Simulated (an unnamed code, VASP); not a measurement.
**MoS2: VASP beside the unnamed code**

Wanted: the spread between two codes on one cell, functional and k mesh. The cell is taken from a series of runs on this material, whose earlier steps may have relaxed, scaled, displaced or heated it; both programs get it as it stands.

Calculated with the unnamed code; plane waves, with VASP 6.6.1 beside it; HSE06.

### 1. Starting point

It takes space group P-6m2 (No. 187, hexagonal). The conventional cell has a = 3.200 Å, b = 3.200 Å, c = 28.529 Å, α = 90.00°, β = 90.00°, γ = 120.00°. Mo has 6 S at 2.40 Å nearest. Nearest to Mo lie 6 S at 2.40 Å. Nearest to S lie 3 Mo at 2.40 Å. S has 3 Mo at 2.40 Å nearest. Farther neighbours and most contacts between anions are not listed.

### 2. VASP: single point, HSE06

With cell and atoms fixed, the geometry can't cause a difference; cores, projectors, grids and the points listed under the comparison can.

Lines of VASP's logs that name or quote its potential files are left out.

The run reads the wave functions of an earlier VASP run, which isn't shown here.

File INCAR:

```
SYSTEM = MoS2
PREC = Accurate
ENCUT = 400
EDIFF = 1E-06
NELM = 100
ISMEAR = 0
SIGMA = 0.01
LREAL = .FALSE.
ALGO = Normal
LHFCALC = .TRUE.
AEXX = 0.25
GGA = PE
HFSCREEN = 0.208
LASPH = .TRUE.
NBANDS = 48
PRECFOCK = Fast
LORBIT = 11
LWAVE = .FALSE.
LCHARG = .FALSE.
ISIF = 2
```

File POSCAR:

```
MoS2
1.0
    3.1999355961      0.0000000000      0.0000000000
   -1.5999677980      2.7712255167      0.0000000000
    0.0000000000      0.0000000000     28.5292563990
Mo S
3 6
Direct
    0.6666666667      0.3333333333      0.0000000000
    0.3333333333      0.6666666667      0.7904317918
    0.3333333333      0.6666666667      0.2095682082
    0.3333333333      0.6666666667      0.0535538339
    0.6666666667      0.3333333333      0.8440042015
    0.6666666667      0.3333333333      0.2630337508
    0.3333333333      0.6666666667      0.9464461661
    0.6666666667      0.3333333333      0.7369662492
    0.6666666667      0.3333333333      0.1559957985
```

File KPOINTS:

```
Automatic mesh
0
Gamma
6 6 1
0 0 0
```

The projector-augmented-wave data sets are Mo_sv and S (PBE family, release 64).

The run is started by

```bash
export OMP_NUM_THREADS=3
mpirun -np 1 vasp_std
```

Numbers of over 12 decimals in the logs are rounded to 6 here.

The program printed:

```text
[banner, memory and clock lines left out]
running    1 mpi-ranks, on    1 nodes
 distrk:  each k-point on    1 cores,    1 groups
 distr:  one band on    1 cores,    1 groups
 Offloading initialized ...    1 GPUs detected
 POSCAR found type information on POSCAR MoS
 POSCAR found :  2 types and       9 ions
 LDA part: xc-table for (Slater+PW92), standard interpolation
 found WAVECAR, reading the header
 POSCAR, INCAR and KPOINTS ok, starting setup
 FFT: planning ... GRIDC
 FFT: planning ... GRID_SOFT
 FFT: planning ... GRID
 reading WAVECAR
 the WAVECAR file was read successfully
 initial charge from wavefunction
 entering main loop
       N       E                     dE             d eps       ncg     rms          rms(c)
DAV:   1    -0.783995365540E+02   -0.78400E+02   -0.17798E+00   688   0.668E+00    0.450E+00
DAV:   2    -0.783367186530E+02    0.62818E-01   -0.24862E-01   688   0.322E+00    0.254E+00
DAV:   3    -0.783460299736E+02   -0.93113E-02   -0.46583E-02   752   0.982E-01    0.117E+00
DAV:   4    -0.783408131535E+02    0.52168E-02   -0.98381E-03   720   0.550E-01    0.568E-01
DAV:   5    -0.783414172491E+02   -0.60410E-03   -0.43407E-03   768   0.223E-01    0.317E-01
DAV:   6    -0.783411674954E+02    0.24975E-03   -0.72360E-04   736   0.166E-01    0.194E-01
DAV:   7    -0.783412232518E+02   -0.55756E-04   -0.16024E-04   792   0.489E-02    0.974E-02
DAV:   8    -0.783412173806E+02    0.58712E-05   -0.42988E-05   736   0.409E-02    0.462E-02
DAV:   9    -0.783412262663E+02   -0.88857E-05   -0.11639E-05   752   0.130E-02    0.257E-02
DAV:  10    -0.783412318117E+02   -0.55454E-05   -0.26431E-06   576   0.967E-03    0.165E-02
DAV:  11    -0.783412370706E+02   -0.52589E-05   -0.80175E-07   488   0.465E-03    0.918E-03
DAV:  12    -0.783412411788E+02   -0.41082E-05   -0.33284E-07   464   0.356E-03    0.509E-03
DAV:  13    -0.783412442088E+02   -0.30300E-05   -0.21147E-07   480   0.240E-03    0.316E-03
DAV:  14    -0.783412464352E+02   -0.22264E-05   -0.13903E-07   448   0.183E-03    0.229E-03
DAV:  15    -0.783412485469E+02   -0.21117E-05   -0.12447E-07   448   0.163E-03    0.183E-03
DAV:  16    -0.783412503933E+02   -0.18463E-05   -0.10283E-07   440   0.150E-03    0.157E-03
DAV:  17    -0.783412516120E+02   -0.12188E-05   -0.90690E-08   440   0.138E-03    0.142E-03
DAV:  18    -0.783412526692E+02   -0.10571E-05   -0.73818E-08   440   0.129E-03    0.132E-03
DAV:  19    -0.783412539054E+02   -0.12363E-05   -0.73607E-08   432   0.125E-03    0.125E-03
DAV:  20    -0.783412548512E+02   -0.94572E-06   -0.64257E-08   432   0.123E-03
   1 F= -.78341255E+02 E0= -.78341255E+02  d E =0.000000E+00
```

OUTCAR, selected parts (step 2):

```text
ion  position               nearest neighbor table
   1  0.667  0.333  0.000-   4 2.40   7 2.40   4 2.40   7 2.40   4 2.40   7 2.40
   2  0.333  0.667  0.790-   8 2.40   8 2.40   8 2.40   5 2.40   5 2.40   5 2.40
   3  0.333  0.667  0.210-   6 2.40   6 2.40   6 2.40   9 2.40   9 2.40   9 2.40
   4  0.333  0.667  0.054-   1 2.40   1 2.40   1 2.40
   5  0.667  0.333  0.844-   2 2.40   2 2.40   2 2.40
   6  0.667  0.333  0.263-   3 2.40   3 2.40   3 2.40
   7  0.333  0.667  0.946-   1 2.40   1 2.40   1 2.40
   8  0.667  0.333  0.737-   2 2.40   2 2.40   2 2.40
   9  0.667  0.333  0.156-   3 2.40   3 2.40   3 2.40

  LATTYP: Found a hexagonal cell.
 ALAT       =     3.1999355961
 C/A-ratio  =     8.9155720614

 Subroutine GETGRP returns: Found 12 space group operations
 (whereof 12 operations were pure point group operations)

The static configuration has the point symmetry D_3h.

 Found      7 irreducible k-points:

   k-points           NKPTS =      7   k-points in BZ     NKDIM =     36   number of bands    NBANDS=     48

   dimension x,y,z NGX =    24 NGY =   24 NGZ =  192
   dimension x,y,z NGXF=    48 NGYF=   48 NGZF=  384

   ENCUT  =  400.0 eV  29.40 Ry    5.42 a.u.   5.22  5.22 46.52*2*pi/ulx,y,z

   NELECT =      78.0000    total number of electrons

 k-points in reciprocal lattice and weights: Automatic mesh
   0.00000000  0.00000000  0.00000000       0.028
   0.16666667  0.00000000  0.00000000       0.167
   0.33333333  0.00000000  0.00000000       0.167
   0.50000000  0.00000000  0.00000000       0.083
   0.16666667  0.16666667  0.00000000       0.167
   0.33333333  0.16666667  0.00000000       0.333
   0.33333333  0.33333333  0.00000000       0.056

  exchange ACFDT corr.  =         0.00000000  see jH, gK, PRB 81, 115126

 average (electrostatic) potential at core
       1 -74.2745       2 -74.2746       3 -74.2746       4 -85.6376       5 -85.6348
       6 -85.6162       7 -85.6376       8 -85.6162       9 -85.6348

 E-fermi :   2.8017

 k-point     1 :       0.0000    0.0000    0.0000
  band No.  band energies     occupation
    ...
     35      -0.0931      2.00000
     36       0.7551      2.00000
     37       1.6241      2.00000
     38       2.2462      2.00000
     39       2.5904      2.00000
     40       5.1916      0.00000
     41       5.1916      0.00000
     42       5.2107      0.00000
     43       5.2107      0.00000
     44       5.2271      0.00000
    ...

 k-point     2 :       0.1667    0.0000    0.0000
  band No.  band energies     occupation
    ...
     35       0.4581      2.00000
     36       0.9234      2.00000
     37       1.3891      2.00000
     38       1.6090      2.00000
     39       1.6793      2.00000
     40       4.7299      0.00000
     41       4.8654      0.00000
     42       4.9759      0.00000
     43       5.0153      0.00000
     44       5.0321      0.00000
    ...

 k-point     3 :       0.3333    0.0000    0.0000
  band No.  band energies     occupation
    ...
     35      -0.0156      2.00000
     36       0.1429      2.00000
     37       0.5524      2.00000
     38       0.6849      2.00000
     39       0.7668      2.00000
     40       4.5062      0.00000
     41       4.5889      0.00000
     42       4.6005      0.00000
     43       4.6656      0.00000
     44       4.8423      0.00000
    ...

  Total       -4.5221184     -4.5221184      1.9509244     -0.0000000     -0.0000000      0.0000000
  in kB      -28.6384135    -28.6384135     12.3551344     -0.0000000     -0.0000000      0.0000000
  external PRESSURE =     -14.9738975 kB  Pullay stress =       0.0000000 kB

  energy-cutoff  :      400.00
  volume of cell :      252.99
      direct lattice vectors                 reciprocal lattice vectors
     3.199935596  0.000000000  0.000000000     0.312506290  0.180425590 -0.000000000
    -1.599967798  2.771225517  0.000000000     0.000000000  0.360851181  0.000000000
     0.000000000  0.000000000 28.529256399     0.000000000 -0.000000000  0.035051737

 POSITION                                       TOTAL-FORCE (eV/Angst)
 -----------------------------------------------------------------------------------
      1.59997      0.92374      0.00000         0.000000     -0.000000      0.000000
     -0.00000      1.84748     22.55043        -0.000000     -0.000000     -0.004266
     -0.00000      1.84748      5.97883        -0.000000      0.000000      0.004266
     -0.00000      1.84748      1.52785        -0.000000      0.000000     -0.111144
      1.59997      0.92374     24.07881         0.000000     -0.000000     -0.113663
      1.59997      0.92374      7.50416         0.000000      0.000000      0.106142
     -0.00000      1.84748     27.00141        -0.000000      0.000000      0.111144
      1.59997      0.92374     21.02510        -0.000000      0.000000     -0.106142
      1.59997      0.92374      4.45044         0.000000      0.000000      0.113663
 -----------------------------------------------------------------------------------
    total drift:                               -0.000001      0.000000     -0.000002

  FREE ENERGIE OF THE ION-ELECTRON SYSTEM (eV)
  ---------------------------------------------------
  free  energy   TOTEN  =       -78.3412548512 eV

  energy  without entropy=      -78.3412548512  energy(sigma->0) =      -78.34125485

 total charge
# of ion       s       p       d       tot
------------------------------------------
    1        2.294   6.232   3.898  12.425
    2        2.295   6.233   3.898  12.425
    3        2.295   6.233   3.898  12.425
    4        1.359   2.354   0.000   3.712
    5        1.359   2.354   0.000   3.713
    6        1.357   2.356   0.000   3.713
    7        1.359   2.354   0.000   3.712
    8        1.357   2.356   0.000   3.713
    9        1.359   2.354   0.000   3.713
--------------------------------------------------
tot         15.033  32.825  11.693  59.551

[... 3 further parts left out ...]
```

This run has no spin polarisation, so a moment on Mo, if there is one, isn't seen.

(Part 1 of 2 ends here.)

[Lines on the potential files, build, host, timing and source positions are cut from VASP's logs without a mark.]

[Logs are printed without paths, hosts, clocks, repeated set-up lines and the standing remarks that a program may print on its own settings, such as how far it seeks lower states.]

[Hosts, paths, dates, database ids (printed as entryN), source tags and the programs' standing remarks are cut or masked in the printed files.]

[VASP runs that did not converge can be left out without a line of their own.]
